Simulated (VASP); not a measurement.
# NdSb (Fm-3m) in VASP: single point with PBE

Aim: the single point of NdSb with PBE.

All numbers are computed with VASP 6.6.1; they aren't measurements. Logs are shortened: lines on timing, memory, paths and dates and some standing lists are left out, and cuts for length are marked.

**1. Starting point**

Symmetry: Fm-3m, No. 225, cubic system. The conventional cell has a = 6.338 Å, b = 6.338 Å, c = 6.338 Å, α = 90.00°, β = 90.00°, γ = 90.00°. Nd (site symmetry m-3m) has 6 Sb at 3.17 Å as nearest neighbours. Sb (site symmetry m-3m) is surrounded by 6 Nd at 3.17 Å.

**2. Single point, PBE, collinear spin, ferromagnetic start**

INCAR reads:

```
ALGO = Fast
EDIFF = 1E-6
ENCUT = 520
GGA = PE
ISIF = 2
ISMEAR = 0
ISPIN = 2
LASPH = True
LCHARG = False
LMAXMIX = 6
LORBIT = 11
LREAL = False
LWAVE = False
MAGMOM = 3 0
NBANDS = 20
NELM = 100
PREC = Accurate
SIGMA = 0.02
```

KPOINTS reads:

```
k-points
0
Gamma
  7 7 7
```

POSCAR reads:

```
NdSb
1.0
    0.0000000000      3.1690000000      3.1690000000
    3.1690000000      0.0000000000      3.1690000000
    3.1690000000      3.1690000000      0.0000000000
Nd Sb
1 1
Direct
    0.0000000000      0.0000000000      0.0000000000
    0.5000000000      0.5000000000      0.5000000000
```

Potentials or basis: VASP PAW PBE potentials, release 64 (Nd, Sb).

Run with:

```sh
$ cat potpaw_PBE.64/Nd/POTCAR potpaw_PBE.64/Sb/POTCAR > POTCAR
$ mpirun -np 1 vasp_std > vasp.out
```

OUTCAR:

```text
EDIFF = 1E-6
   ENCUT = 520
   GGA = PE
   ISIF = 2
   ISMEAR = 0
   ISPIN = 2
   LASPH = True
   LORBIT = 11
   LREAL = False
   NELM = 100
   PREC = Accurate

 ion  position               nearest neighbor table
   1  0.000  0.000  0.000-   2 3.17   2 3.17   2 3.17   2 3.17   2 3.17   2 3.17
   2  0.500  0.500  0.500-   1 3.17   1 3.17   1 3.17   1 3.17   1 3.17   1 3.17

  LATTYP: Found a face centered cubic cell.
 ALAT       =     6.3380000000

  Lattice vectors:

 A1 = (   0.0000000000,   3.1690000000,   3.1690000000)
 A2 = (   3.1690000000,   0.0000000000,   3.1690000000)
 A3 = (   3.1690000000,   3.1690000000,   0.0000000000)

Analysis of symmetry for initial positions (statically):
=====================================================================
 Subroutine PRICEL returns:
 Original cell was already a primitive cell.

 Routine SETGRP: Setting up the symmetry group for a
 face centered cubic supercell.

 Subroutine GETGRP returns: Found 48 space group operations
 (whereof 48 operations were pure point group operations)
 out of a pool of 48 trial point group operations.

The static configuration has the point symmetry O_h .

Analysis of symmetry for dynamics (positions and initial velocities):
=====================================================================
 Subroutine PRICEL returns:
 Original cell was already a primitive cell.

 Routine SETGRP: Setting up the symmetry group for a
 face centered cubic supercell.

 Subroutine GETGRP returns: Found 48 space group operations
 (whereof 48 operations were pure point group operations)
 out of a pool of 48 trial point group operations.

The dynamic configuration has the point symmetry O_h .

Analysis of structural, dynamic, and magnetic symmetry:
=====================================================================
 Subroutine PRICEL returns:
 Original cell was already a primitive cell.

 Routine SETGRP: Setting up the symmetry group for a
 face centered cubic supercell.

 Subroutine GETGRP returns: Found 48 space group operations
 (whereof 48 operations were pure point group operations)
 out of a pool of 48 trial point group operations.

The overall configuration has the point symmetry O_h .

 Subroutine INISYM returns: Found 48 space group operations
 (whereof 48 operations are pure point group operations),
 and found     1 'primitive' translations

----------------------------------------------------------------------------------------

                                     Primitive cell

  volume of cell :      63.6498

  direct lattice vectors                    reciprocal lattice vectors
     0.000000000  3.169000000  3.169000000    -0.157778479  0.157778479  0.157778479
     3.169000000  0.000000000  3.169000000     0.157778479 -0.157778479  0.157778479
     3.169000000  3.169000000  0.000000000     0.157778479  0.157778479 -0.157778479

  length of vectors
     4.481642779  4.481642779  4.481642779     0.273280342  0.273280342  0.273280342

  position of ions in fractional coordinates (direct lattice)
     0.000000000  0.000000000  0.000000000
     0.500000000  0.500000000  0.500000000

  ion indices of the primitive-cell ions
   primitive index   ion index
                 1           1
                 2           2

----------------------------------------------------------------------------------------

 KPOINTS: k-points

Automatic generation of k-mesh.
 Grid dimensions read from file:
 generate k-points for:    7    7    7

 Generating k-lattice:

  Cartesian coordinates                     Fractional coordinates (reciprocal lattice)
    -0.022539783  0.022539783  0.022539783     0.142857143  0.000000000  0.000000000
     0.022539783 -0.022539783  0.022539783     0.000000000  0.142857143  0.000000000
     0.022539783  0.022539783 -0.022539783     0.000000000  0.000000000  0.142857143

  Length of vectors
     0.039040049  0.039040049  0.039040049

  Shift w.r.t. Gamma in fractional coordinates (k-lattice)
     0.000000000  0.000000000  0.000000000

 Subroutine IBZKPT returns following result:
 ===========================================

 Found     20 irreducible k-points:

 Following reciprocal coordinates:
            Coordinates               Weight
  0.000000  0.000000  0.000000      1.000000
  0.142857  0.000000  0.000000      8.000000
  0.285714  0.000000  0.000000      8.000000
  0.428571  0.000000  0.000000      8.000000
  0.142857  0.142857  0.000000      6.000000
  0.285714  0.142857  0.000000     24.000000
[... 12 lines left out ...]
 -0.428571  0.428571  0.142857     24.000000
 -0.285714  0.428571  0.142857     24.000000
   k-points           NKPTS =     20   k-points in BZ     NKDIM =     20   number of bands    NBANDS=     20
   number of dos      NEDOS =    301   number of ions     NIONS =      2
   total plane-waves  NPLWV =  46656
   dimension x,y,z NGX =    36 NGY =   36 NGZ =   36
   dimension x,y,z NGXF=    72 NGYF=   72 NGZF=   72
   ions per type =               1   1
   NGX,Y,Z   is equivalent  to a cutoff of  13.35, 13.35, 13.35 a.u.
   NGXF,Y,Z  is equivalent  to a cutoff of  26.71, 26.71, 26.71 a.u.
 SYSTEM =  unknown system
   PREC   = accura    normal or accurate (medium, high low for compatibility)
   ISTART =      0    job   : 0-new  1-cont  2-samecut
   ICHARG =      2    charge: 1-file 2-atom 10-const
   ISPIN  =      2    spin polarized calculation?
   LNONCOLLINEAR =      F non collinear calculations
   LSORBIT =      F    spin-orbit coupling
   LASPH  =      T    aspherical Exc in radial PAW
   ENCUT  =  520.0 eV  38.22 Ry    6.18 a.u.   8.33  8.33  8.33*2*pi/ulx,y,z
   NELM   =    100;   NELMIN=  2; NELMDL= -5     # of ELM steps
   EDIFF  = 0.1E-05   stopping-criterion for ELM
   LREAL  =      F    real-space projection
   EDIFFG = 0.1E-04   stopping-criterion for IOM
   NSW    =      0    number of steps for IOM
   IBRION =     -1    ionic relax: 0-MD 1-quasi-New 2-CG
   NFREE  =      0    steps in history (QN), initial steepest desc. (CG)
   ISIF   =      2    stress and relaxation
   ISYM   =      2    0-nonsym 1-usesym 2-fastsym
   POTIM  = 0.5000    time-step for ionic-motion
   TEBEG  =    0.0;   TEEND  =   0.0 temperature during run
   PSTRESS=    0.0 pullay stress
   NELECT =      19.0000    total number of electrons
   NUPDOWN=      -1.0000    fix difference up-down
   EMIN   =  10.00;   EMAX   =-10.00  energy-range for DOS
   EFERMI =   0.00;   METHOD = LEGACY
   ISMEAR =     0;   SIGMA  =   0.02  broadening in eV -4-tet -1-fermi 0-gaus
   EFERMI_NEDOS =   21; number of points for ismear=-14 and -15
   IALGO  =     68    algorithm
   IMIX   =      4    mixing-type and parameters
     AMIX     =   0.40;   BMIX     =  1.00
     AMIX_MAG =   1.60;   BMIX_MAG =  1.00
  volume/ion in A,a.u.               =      31.82       214.76
  Fermi-wavevector in a.u.,A,eV,Ry     =   1.094109  2.067566 16.287178  1.197074
  Thomas-Fermi vector in A             =   2.230407
   LORBIT       =     11    0 simple, 1 ext, 2 COOP (PROOUT), +10 PAW based schemes
   GGA     = PE    functional components
   LHFCALC =     F    Hartree Fock is set to
   AEXX    =    0.0000 exact exchange contribution
   IVDW    =     0    specifies the selected vdW correction
   LEPSILON=     F    determine dielectric tensor
   LRPA    =     F    only Hartree local field effects (RPA)
 spin polarized calculation
 RMM-DIIS sequential band-by-band and
 Gauss-broadening in eV      SIGMA  =   0.02
  energy-cutoff  :      520.00
  volume of cell :       63.65
 maximum number of plane-waves:      1735
 NGX is ok and might be reduce to    36
   NGX = 17   NGY = 17   NGZ = 17

 number of electron      18.9999994 magnetization       3.0361890

 Free energy of the ion-electron system (eV)
  ---------------------------------------------------
  ext. energy  EPLUGINS =         0.00000000
  ---------------------------------------------------
  free energy    TOTEN  =       -12.91518526 eV

  energy without entropy =      -12.91500022  energy(sigma->0) =      -12.91509274

 E-fermi :   5.2097     XC(G=0):  -9.7174

 val. band max:        5.2009459828   @ k =   0.1429   0.1429   0.0000
 cond. band min:       5.2402200205   @ k =  -0.4286   0.4286   0.0000
 fundamental gap:      0.0392740377
 Fermi energy:         5.2097326674

 spin component 1

 k-point     1 :       0.0000    0.0000    0.0000
  band No.  band energies     occupation
      1     -32.0387      1.00000
      2     -13.1352      1.00000
      3     -13.1352      1.00000
      4     -13.1352      1.00000
      5      -3.8940      1.00000
      6       4.5155      1.00000
[... 12 lines left out ...]
     19       7.3698      0.00000
     20       7.3698      0.00000

 k-point     2 :       0.1429    0.0000    0.0000
  band No.  band energies     occupation
      1     -32.0367      1.00000
      2     -13.1819      1.00000
      3     -13.1372      1.00000
      4     -13.1372      1.00000
      5      -3.6748      1.00000
      6       4.2942      1.00000
[... 12 lines left out ...]
     19       8.8738      0.00000
     20       8.8745      0.00000
[... 372 lines left out ...]
      2     -13.2968      1.00000
      3     -13.2240      1.00000
      4     -13.2022      1.00000
      5      -2.9096      1.00000
      6       3.2270      1.00000
[... 12 lines left out ...]
     19       9.5513      0.00000
     20      10.5357      0.00000

 k-point    20 :      -0.2857    0.4286    0.1429
  band No.  band energies     occupation
      1     -32.0244      1.00000
      2     -13.2687      1.00000
      3     -13.2675      1.00000
      4     -13.1956      1.00000
      5      -2.7934      1.00000
      6       3.1312      1.00000
[... 12 lines left out ...]
     19       9.5197      0.00000
     20      10.1381      0.00000
 Fermi energy:         5.2097326674

 spin component 2

 k-point     1 :       0.0000    0.0000    0.0000
  band No.  band energies     occupation
      1     -30.6323      1.00000
      2     -12.1091      1.00000
      3     -12.1091      1.00000
      4     -12.1091      1.00000
      5      -3.9362      1.00000
      6       5.4754      0.00000
[... 12 lines left out ...]
     19       7.7576      0.00000
     20       7.7577      0.00000

 k-point     2 :       0.1429    0.0000    0.0000
  band No.  band energies     occupation
      1     -30.6299      1.00000
      2     -12.1667      1.00000
      3     -12.1112      1.00000
      4     -12.1111      1.00000
      5      -3.7094      1.00000
      6       4.5691      1.00000
[... 12 lines left out ...]
     19       9.1801      0.00000
     20       9.1801      0.00000
[... 373 lines left out ...]
      3     -12.2131      1.00000
      4     -12.1886      1.00000
      5      -2.9688      1.00000
      6       3.3026      1.00000
[... 12 lines left out ...]
     19      10.2520      0.00000
     20      10.8405      0.00000

 k-point    20 :      -0.2857    0.4286    0.1429
  band No.  band energies     occupation
      1     -30.6152      1.00000
      2     -12.2673      1.00000
      3     -12.2660      1.00000
      4     -12.1805      1.00000
      5      -2.8479      1.00000
      6       3.2326      1.00000
[... 12 lines left out ...]
     19      10.0641      0.00000
     20      10.5400      0.00000

------------------------ aborting loop because EDIFF is reached ----------------------------------------

  FORCE on cell =-STRESS in cart. coord.  units (eV):
  Direction    XX          YY          ZZ          XY          YZ          ZX
  --------------------------------------------------------------------------------------
  -------------------------------------------------------------------------------------
  Total        0.7990423      0.7990423      0.7990423     -0.0000000      0.0000000     -0.0000000
  in kB       20.1133135     20.1133135     20.1133135     -0.0000000      0.0000000     -0.0000000
  external PRESSURE =      20.1133135 kB  Pullay stress =       0.0000000 kB

 VOLUME and BASIS-vectors are now :
 -----------------------------------------------------------------------------
  energy-cutoff  :      520.00
  volume of cell :       63.65
      direct lattice vectors                 reciprocal lattice vectors
     0.000000000  3.169000000  3.169000000    -0.157778479  0.157778479  0.157778479
     3.169000000  0.000000000  3.169000000     0.157778479 -0.157778479  0.157778479
     3.169000000  3.169000000  0.000000000     0.157778479  0.157778479 -0.157778479

 POSITION                                       TOTAL-FORCE (eV/Angst)
 -----------------------------------------------------------------------------------
      0.00000      0.00000      0.00000         0.000000      0.000000      0.000000
      3.16900      3.16900      3.16900         0.000000     -0.000000     -0.000000
 -----------------------------------------------------------------------------------
    total drift:                                0.000000      0.000000      0.000000

  FREE ENERGIE OF THE ION-ELECTRON SYSTEM (eV)
  ---------------------------------------------------
  free  energy   TOTEN  =       -12.9151852574 eV

  energy  without entropy=      -12.9150002230  energy(sigma->0) =      -12.91509274

 total charge

# of ion       s       p       d       f       tot
--------------------------------------------------
    1        1.982   5.419   0.496   3.181  11.078
    2        1.127   1.427   0.011   0.000   2.565
--------------------------------------------------
tot          3.108   6.846   0.507   3.181  13.642

 magnetization (x)

# of ion       s       p       d       f       tot
--------------------------------------------------
    1       -0.015  -0.122   0.026   3.046   2.936
    2       -0.006  -0.072   0.001   0.000  -0.077
--------------------------------------------------
tot         -0.020  -0.194   0.027   3.046   2.859
```

Wall time 2.9 min (1 thread of Intel Xeon 6975P-C (Granite Rapids), shared host); peak memory 0.28 GiB.

What came out:

```yaml
Free_energy: -12.9152 eV
Pressure: 2.0 GPa
Band_gap_on_the_k_mesh: none (metal or under the smearing width)
Net_moment: 3.04 μB per cell
Site_moments: Nd +2.94; Sb -0.08 μB
Valence_electrons_inside_the_program's_atomic_spheres: Nd 11.08; Sb 2.56
```

Caveat: the magnetic or orbital state may not be the lowest; spin-orbit coupling is left out, which moves the levels of the heavy elements; without U or exact exchange the f levels are misplaced, which can shift volumes. The state reached can hang on the start; a lower one may exist.
